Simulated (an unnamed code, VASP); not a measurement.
# Cross-check of HfS2 between VASP and the unnamed code, part 2 of 2

One calculation is typed for both programs; each brings its own data sets. How far apart do they land? The cell is taken from a series of runs on this material, whose earlier steps may have relaxed, scaled, displaced or heated it; both programs get it as it stands.

VASP 6.6.1 and the unnamed code.

So far: The structure; the unnamed code: single point, PBE; VASP: single point, PBE; Comparison.

## 5. VASP: single point, LDA

Level of this step: LDA; plane waves and PAW (Hf_pv, S) (VASP).

With cell and atoms fixed, the geometry can't cause a difference; cores, projectors, grids and the points listed under the comparison can.

INCAR

```
SYSTEM = HfS2
PREC = Accurate
ENCUT = 400
EDIFF = 1E-06
NELM = 120
ISMEAR = 0
SIGMA = 0.01
LREAL = .FALSE.
ALGO = Normal
GGA = PW92
NBANDS = 17
LASPH = .TRUE.
LORBIT = 11
LWAVE = .FALSE.
LCHARG = .FALSE.
ISIF = 2
GGA_COMPAT = .FALSE.
EFERMI = MIDGAP
```

POSCAR

```
HfS2
1.0
    3.6525492013      0.0000000030      0.0000000000
   -1.8262746032      3.1632003954      0.0000000000
    0.0000000000      0.0000000000     17.8900000000
Hf S
1 2
Direct
    0.0000000000      0.0000000000      0.5000000000
    0.3333333333      0.6666666667      0.4192190884
    0.6666666667      0.3333333333      0.5807809116
```

KPOINTS

```
Automatic mesh
0
Gamma
8 8 1
0 0 0
```

PAW data sets: Hf_pv and S (LDA family, release 64).

Started as:

```console
$ mpirun -np 1 vasp_std
```

Numbers of over 12 decimals in the logs are rounded to 6 here.

Output:

```text
[banner, memory and clock lines left out]
running    1 mpi-ranks, on    1 nodes
[...]
|                                                                             |
|               ----> ADVICE to this user running VASP <----                  |
|                                                                             |
|     You enforced a specific xc type in the INCAR file but a different       |
|     [... a line on the potential file left out ...]
|     I HOPE YOU KNOW WHAT YOU ARE DOING!                                     |
|                                                                             |

 LDA part: xc-table for (Slater(with rela. corr.)+PW92), standard interpolation
 POSCAR, INCAR and KPOINTS ok, starting setup
[...]
entering main loop
       N       E                     dE             d eps       ncg     rms          rms(c)
DAV:   1     0.902954792175E+02    0.90295E+02   -0.89865E+03   420   0.803E+02
DAV:   2    -0.163111333597E+02   -0.10661E+03   -0.10374E+03   434   0.173E+02
DAV:   3    -0.264088508712E+02   -0.10098E+02   -0.10057E+02   468   0.521E+01
DAV:   4    -0.265699071363E+02   -0.16106E+00   -0.16075E+00   504   0.785E+00
[...]
DAV:  20    -0.246579076090E+02   -0.44778E-05   -0.17390E-07   404   0.146E-03    0.337E-04
DAV:  21    -0.246579102202E+02   -0.26112E-05   -0.13225E-07   360   0.118E-03    0.186E-03
DAV:  22    -0.246579107299E+02   -0.50969E-06   -0.19250E-08   380   0.497E-04
   1 F= -.24657911E+02 E0= -.24657911E+02  d E =0.000000E+00
```

From OUTCAR (step 5):

```text
  Total       -2.7202561     -2.7202561     -1.7801111     -0.0000000      0.0000000     -0.0000000
  in kB      -21.0856626    -21.0856626    -13.7982675     -0.0000000      0.0000000     -0.0000000
  external PRESSURE =     -18.6565309 kB  Pullay stress =       0.0000000 kB

 POSITION                                       TOTAL-FORCE (eV/Angst)
 -----------------------------------------------------------------------------------
      0.00000      0.00000      8.94500        -0.000000     -0.000000      0.000000
     -0.00000      2.10880      7.49983        -0.000000     -0.000000      0.607608
      1.82627      1.05440     10.39017         0.000000      0.000000     -0.607608
 -----------------------------------------------------------------------------------
    total drift:                                0.000000     -0.000000      0.000000

  FREE ENERGIE OF THE ION-ELECTRON SYSTEM (eV)
  ---------------------------------------------------
  free  energy   TOTEN  =       -24.6579107299 eV

  energy  without entropy=      -24.6579107299  energy(sigma->0) =      -24.65791073

[... 2 parts as in an earlier step ...]

[... 1 further part left out ...]
[key lines of the parts left out:]
E-fermi :  -2.8625
```

## 6. The unnamed code: single point, LDA

The same cell, functional (in two slightly different forms) and mesh now go to the unnamed code, which takes its cutoff from its data sets.

The cell is taken from a series of runs on this material, whose earlier steps may have relaxed, scaled, displaced or heated it; both programs get it as it stands.

input.yaml

```yaml
crystal:
  lattice:
    - [3.6525492013, 3.0e-09, 0.0]
    - [-1.8262746032, 3.1632003954, 0.0]
    - [0.0, 0.0, 17.89]
  atoms:
    - { symbol: Hf, position: [0.0, 0.0, 0.5] }
    - { symbol: S, position: [0.3333333333, 0.6666666667, 0.4192190884] }
    - { symbol: S, position: [0.6666666667, 0.3333333333, 0.5807809116] }
kpoints:
  mp_grid: { grid: [8, 8, 1] }
scf:
  occupations: { method: fixed }
hamiltonian:
  xc: lda
  pseudopotentials: { kind: paw }
output:
  optics:
    e_range: [0, 15]
    de: 0.05
    sigma: 0.1
    nscf_kmesh: { grid: [15, 15, 1] }
    bands: { spectra_wanted_up_to: 15 }
```

Started as:

```console
$ dft run input.yaml --threads 4 --pin off --max-ram 8192MiB --backend cpu --events-out ev --progress --plain --runs-dir out
```

Output:

```text
[...]
Crystal: 3 atoms, lattice volume = 206.696 Å³
Basis set: ecut = 420 eV, 3935 PW (Γ)
Bands: 23, of which v1, the nominal top of the filled ones, is band 19 counted from 1 (18 counted from 0)
Symmetry: 12 space group operations
[...]
k-points: 10 of 64
[...]
Fermi energy:    -1.606610 eV
[...]
--- Band table (eV; the first three rows and the last of 10) ---
  k-point 0: bands = [... 15 lower, -4.2443, -2.4704, -1.6066, -1.6066, 0.2925, 0.2925, 1.0350, 3.5898]
  k-point 1: bands = [... 15 lower, -4.1521, -2.6194, -2.1639, -2.0065, 0.2774, 0.7968, 1.3870, 3.2820]
  k-point 2: bands = [... 15 lower, -4.0052, -3.9901, -2.5151, -2.1151, -0.0757, 1.5558, 1.9232, 3.2782]
  k-point 9: bands = [... 15 lower, -4.6115, -3.6384, -3.4887, -3.1436, 0.8260, 1.8158, 2.0404, 3.8404]
[key lines of the parts left out:]
SCF converged after 9 iterations
Free energy (F): -17220.476269 eV
```

The job ended after 27 s (4 threads of Intel Xeon Platinum 8488C (Sapphire Rapids), shared host; peak memory 1.2 GiB).

## 7. Side by side

What differs besides the data sets and the points named for the pairs above, as far as they apply: the data sets hold 38 valence electrons in the unnamed code (on its default PAW (the set named soft_2) files) and 22 in VASP; VASP's log shows a relativistic correction to its local exchange, the unnamed code's none. Total energies have different zeros and are not compared.

Compared:

```
              quantity  unnamed  VASP  difference
gap on the k mesh (eV)   1.153  1.167      -0.014
```

A gap on the mesh is an upper bound, since the band edges may lie between its points; neither run holds spin-orbit coupling, which can move the band edges of a compound of Hf. Where the cell holds vacuum, a pressure given here is an average over it and none of the material.

## 8. Results

| Property | Result |
| --- | --- |
| difference in gap on the k mesh (single point, PBE) | -0.013 eV |
| difference in gap on the k mesh (single point, LDA) | -0.014 eV |

What this shows: The difference in gap on the k mesh is -0.014 eV (single point, LDA), within the 0.08 eV picked in this series as the mark of a large difference. The data sets hold unlike numbers of valence electrons (38 in the unnamed code and 22 in VASP), so part of the differences may come from the potentials. How closely two codes agree says nothing of how well the functional describes the real material.

[Lines on the potential files, build, host, timing and source positions are cut from VASP's logs without a mark.]

[Logs are printed without paths, hosts, clocks, repeated set-up lines and the standing remarks that a program may print on its own settings, such as how far it seeks lower states.]

[Hosts, paths, dates, database ids (printed as entryN), source tags and the programs' standing remarks are cut or masked in the printed files.]

[VASP runs that did not converge can be left out without a line of their own.]
